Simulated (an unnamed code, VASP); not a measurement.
# TiO2 (Rutile): VASP beside the unnamed code, part 2 of 3

One calculation is typed for both programs; each brings its own data sets. How far apart do they land? The cell is taken from a series of runs on this material, whose earlier steps may have relaxed, scaled, displaced or heated it; both programs get it as it stands.

VASP 6.6.1 and the unnamed code.

So far: The starting structure; VASP: zone-centre phonons, LDA.

### Step 2. VASP: zone-centre phonons, LDA (continued)

Level of this step: LDA, no spin polarisation; plane waves and PAW (O, Ti_sv) (VASP).

OUTCAR, selected parts (step 2):

```text
ion  position               nearest neighbor table
   1  0.303  0.303  0.000-   6 1.92   6 1.92   5 1.94
   2  0.197  0.803  0.500-   5 1.92   5 1.92   6 1.94
   3  0.697  0.697  0.000-   6 1.92   6 1.92   5 1.94
   4  0.803  0.197  0.500-   5 1.92   5 1.92   6 1.94
   5  0.000  0.000  0.000-   2 1.92   4 1.92   2 1.92   4 1.92   3 1.94   1 1.94
   6  0.500  0.500  0.500-   1 1.92   3 1.92   1 1.92   3 1.92   2 1.94   4 1.94

  LATTYP: Found a simple tetragonal cell.
 ALAT       =     4.5122728280
 C/A-ratio  =     0.6439742694

 Subroutine GETGRP returns: Found 16 space group operations
 (whereof  8 operations were pure point group operations)

The static configuration has the point symmetry D_2h.
 The point group associated with its full space group is D_4h.

 Found    105 irreducible k-points:

   k-points           NKPTS =    105   k-points in BZ     NKDIM =    105   number of bands    NBANDS=     30

   dimension x,y,z NGX =    36 NGY =   36 NGZ =   24
   dimension x,y,z NGXF=    72 NGYF=   72 NGZF=   48

   ENCUT  =  600.0 eV  44.10 Ry    6.64 a.u.   9.01  9.01  5.80*2*pi/ulx,y,z

   NELECT =      48.0000    total number of electrons

 k-points in reciprocal lattice and weights: Automatic mesh
   0.00000000  0.00000000  0.00000000       0.001
   0.12500000  0.00000000  0.00000000       0.005
   0.25000000  0.00000000  0.00000000       0.005
   0.37500000  0.00000000  0.00000000       0.005
   0.50000000  0.00000000  0.00000000       0.003
   0.12500000  0.12500000  0.00000000       0.005
   0.25000000  0.12500000  0.00000000       0.010
   0.37500000  0.12500000  0.00000000       0.010
   0.50000000  0.12500000  0.00000000       0.005
[...]
2    -1.01874     6.39805     0.00000
    3     0.00000     0.00000     7.60943

 Eigenvectors and eigenvalues of the dynamical matrix
 ----------------------------------------------------

   1 f  =   25.351326 THz   159.287082 2PiTHz  845.629227 cm-1   104.844615 meV
             X         Y         Z           dx          dy          dz
      1.368712  1.368712  0.000000    -0.353553   -0.353553    0.000000
      0.887425  3.624848  1.452894    -0.353553    0.353553    0.000000
      3.143561  3.143561  0.000000     0.353553    0.353553   -0.000000
      3.624848  0.887425  1.452894     0.353553   -0.353553   -0.000000
      0.000000  0.000000  0.000000    -0.000000   -0.000000   -0.000000
      2.256136  2.256136  1.452894    -0.000000   -0.000000    0.000000

   2 f  =   19.126500 THz   120.175345 2PiTHz  637.991372 cm-1    79.100813 meV
             X         Y         Z           dx          dy          dz
      1.368712  1.368712  0.000000    -0.353553   -0.353553   -0.000000
      0.887425  3.624848  1.452894     0.353553   -0.353553   -0.000000
      3.143561  3.143561  0.000000     0.353553    0.353553    0.000000
      3.624848  0.887425  1.452894    -0.353553    0.353553    0.000000
      0.000000  0.000000  0.000000     0.000000    0.000000   -0.000000
      2.256136  2.256136  1.452894    -0.000000    0.000000   -0.000000

   3 f  =   15.067775 THz    94.673620 2PiTHz  502.606858 cm-1    62.315280 meV
             X         Y         Z           dx          dy          dz
      1.368712  1.368712  0.000000     0.304890   -0.037893    0.000000
      0.887425  3.624848  1.452894    -0.383937    0.236401   -0.000000
      3.143561  3.143561  0.000000     0.304890   -0.037893   -0.000000
      3.624848  0.887425  1.452894    -0.383937    0.236401    0.000000
      0.000000  0.000000  0.000000     0.447534   -0.274944   -0.000000
      2.256136  2.256136  1.452894    -0.355976    0.045017    0.000000

   4 f  =   15.067775 THz    94.673620 2PiTHz  502.606858 cm-1    62.315280 meV
             X         Y         Z           dx          dy          dz
      1.368712  1.368712  0.000000     0.236401    0.383937    0.000000
      0.887425  3.624848  1.452894    -0.037893   -0.304890    0.000000
      3.143561  3.143561  0.000000     0.236401    0.383937   -0.000000
      3.624848  0.887425  1.452894    -0.037893   -0.304890    0.000000
      0.000000  0.000000  0.000000     0.045017    0.355976   -0.000000
      2.256136  2.256136  1.452894    -0.274944   -0.447534    0.000000

   5 f  =   14.469728 THz    90.915979 2PiTHz  482.658157 cm-1    59.841958 meV
             X         Y         Z           dx          dy          dz
      1.368712  1.368712  0.000000    -0.000000   -0.000000    0.707086
      0.887425  3.624848  1.452894     0.000000   -0.000000   -0.005369
      3.143561  3.143561  0.000000    -0.000000   -0.000000   -0.707086
      3.624848  0.887425  1.452894     0.000000   -0.000000    0.005369
      0.000000  0.000000  0.000000    -0.000000    0.000000   -0.000000
      2.256136  2.256136  1.452894     0.000000    0.000000   -0.000000

   6 f  =   14.469728 THz    90.915979 2PiTHz  482.658157 cm-1    59.841958 meV
             X         Y         Z           dx          dy          dz
      1.368712  1.368712  0.000000    -0.000000    0.000000   -0.005369
      0.887425  3.624848  1.452894     0.000000   -0.000000   -0.707086
      3.143561  3.143561  0.000000    -0.000000    0.000000    0.005369
      3.624848  0.887425  1.452894     0.000000   -0.000000    0.707086
      0.000000  0.000000  0.000000    -0.000000    0.000000   -0.000000
      2.256136  2.256136  1.452894     0.000000   -0.000000    0.000000

   7 f  =   12.630743 THz    79.361297 2PiTHz  421.316227 cm-1    52.236531 meV
             X         Y         Z           dx          dy          dz
      1.368712  1.368712  0.000000    -0.353553    0.353553    0.000000
      0.887425  3.624848  1.452894    -0.353553   -0.353553   -0.000000
      3.143561  3.143561  0.000000     0.353553   -0.353553   -0.000000
      3.624848  0.887425  1.452894     0.353553    0.353553    0.000000
      0.000000  0.000000  0.000000    -0.000000   -0.000000    0.000000
      2.256136  2.256136  1.452894     0.000000    0.000000   -0.000000

   8 f  =   12.583162 THz    79.062336 2PiTHz  419.729090 cm-1    52.039751 meV
             X         Y         Z           dx          dy          dz
      1.368712  1.368712  0.000000     0.000000    0.000000    0.491502
      0.887425  3.624848  1.452894    -0.000000   -0.000000   -0.491502
      3.143561  3.143561  0.000000     0.000000    0.000000    0.491502
      3.624848  0.887425  1.452894    -0.000000   -0.000000   -0.491502
      0.000000  0.000000  0.000000    -0.000000   -0.000000    0.129810
      2.256136  2.256136  1.452894     0.000000    0.000000   -0.129810

   9 f  =   12.175217 THz    76.499142 2PiTHz  406.121513 cm-1    50.352628 meV
             X         Y         Z           dx          dy          dz
      1.368712  1.368712  0.000000     0.240407    0.215279   -0.000000
      0.887425  3.624848  1.452894    -0.231773   -0.205592    0.000000
      3.143561  3.143561  0.000000     0.240407    0.215279   -0.000000
      3.624848  0.887425  1.452894    -0.231773   -0.205592    0.000000
      0.000000  0.000000  0.000000    -0.413654   -0.369835   -0.000000
      2.256136  2.256136  1.452894     0.403851    0.358836    0.000000

  10 f  =   12.175217 THz    76.499142 2PiTHz  406.121513 cm-1    50.352628 meV
             X         Y         Z           dx          dy          dz
      1.368712  1.368712  0.000000    -0.205592    0.231773   -0.000000
      0.887425  3.624848  1.452894     0.215279   -0.240407    0.000000
      3.143561  3.143561  0.000000    -0.205592    0.231773   -0.000000
      3.624848  0.887425  1.452894     0.215279   -0.240407    0.000000
      0.000000  0.000000  0.000000     0.358836   -0.403851   -0.000000
      2.256136  2.256136  1.452894    -0.369835    0.413654    0.000000

  11 f  =    5.723863 THz    35.964091 2PiTHz  190.927512 cm-1    23.671984 meV
             X         Y         Z           dx          dy          dz
      1.368712  1.368712  0.000000    -0.000000    0.000000   -0.386501
      0.887425  3.624848  1.452894    -0.000000    0.000000   -0.386501
      3.143561  3.143561  0.000000    -0.000000    0.000000   -0.386501
      3.624848  0.887425  1.452894    -0.000000    0.000000   -0.386501
      0.000000  0.000000  0.000000     0.000000   -0.000000    0.448590
      2.256136  2.256136  1.452894     0.000000   -0.000000    0.448590

  12 f  =    5.095842 THz    32.018118 2PiTHz  169.978984 cm-1    21.074699 meV
             X         Y         Z           dx          dy          dz
      1.368712  1.368712  0.000000    -0.238971    0.387597    0.000000
      0.887425  3.624848  1.452894    -0.030064    0.306641    0.000000
      3.143561  3.143561  0.000000    -0.238971    0.387597    0.000000
      3.624848  0.887425  1.452894    -0.030064    0.306641    0.000000
      0.000000  0.000000  0.000000     0.048183   -0.359083   -0.000000
      2.256136  2.256136  1.452894     0.262275   -0.442049   -0.000000

  13 f  =    5.095842 THz    32.018118 2PiTHz  169.978984 cm-1    21.074699 meV
             X         Y         Z           dx          dy          dz
      1.368712  1.368712  0.000000    -0.306641   -0.030064    0.000000
      0.887425  3.624848  1.452894    -0.387597   -0.238971   -0.000000
      3.143561  3.143561  0.000000    -0.306641   -0.030064    0.000000
      3.624848  0.887425  1.452894    -0.387597   -0.238971    0.000000
      0.000000  0.000000  0.000000     0.442049    0.262275   -0.000000
      2.256136  2.256136  1.452894     0.359083    0.048183   -0.000000
    [... 43 further lines ...]
      0.000000  0.000000  0.000000     0.000000   -0.000000    0.546596
      2.256136  2.256136  1.452894     0.000000   -0.000000    0.546596

 MACROSCOPIC STATIC DIELECTRIC TENSOR IONIC CONTRIBUTION
 ------------------------------------------------------
         102.016652    -0.000000    -0.000000
          -0.000000   102.016652     0.000000
          -0.000000     0.000000   137.468894
 ------------------------------------------------------

 ELASTIC MODULI CONTR FROM IONIC RELAXATION (kBar)
 Direction    XX          YY          ZZ          XY          YZ          ZX
 --------------------------------------------------------------------------------
 XX        -526.9269    427.2224   -113.9119      0.0000      0.0000      0.0000
 YY         427.2224   -526.9269   -113.9119     -0.0000     -0.0000     -0.0000
 ZZ        -113.9119   -113.9119   -260.2877     -0.0000     -0.0000      0.0000
 XY          -0.0000     -0.0000     -0.0000    -25.3932      0.0000      0.0000
 YZ           0.0000     -0.0000     -0.0000      0.0000   -447.9528     -0.0000
 ZX           0.0000     -0.0000      0.0000      0.0000     -0.0000   -326.0210
 --------------------------------------------------------------------------------

 PIEZOELECTRIC TENSOR IONIC CONTR  for field in x, y, z        (C/m^2)
          XX          YY          ZZ          XY          YZ          ZX
  --------------------------------------------------------------------------------
  x    -0.00000     0.00000     0.00000    -0.00000     0.00000     0.00000
  y    -0.00000     0.00000     0.00000    -0.00000     0.00000    -0.00000
  z     0.00000    -0.00000     0.00000    -0.00000    -0.00000     0.00000
```

This run has no spin polarisation, so a moment on Ti, if there is one, isn't seen. The dielectric response converges more slowly with the mesh than energies do, so tensor and charges may still move on a finer one.

[end of part 2 of 3]

[Lines on the potential files, build, host, timing and source positions are cut from VASP's logs without a mark.]

[Logs are printed without paths, hosts, clocks, repeated set-up lines and the standing remarks that a program may print on its own settings, such as how far it seeks lower states.]

[Hosts, paths, dates, database ids (printed as entryN), source tags and the programs' standing remarks are cut or masked in the printed files.]

[VASP runs that did not converge can be left out without a line of their own.]
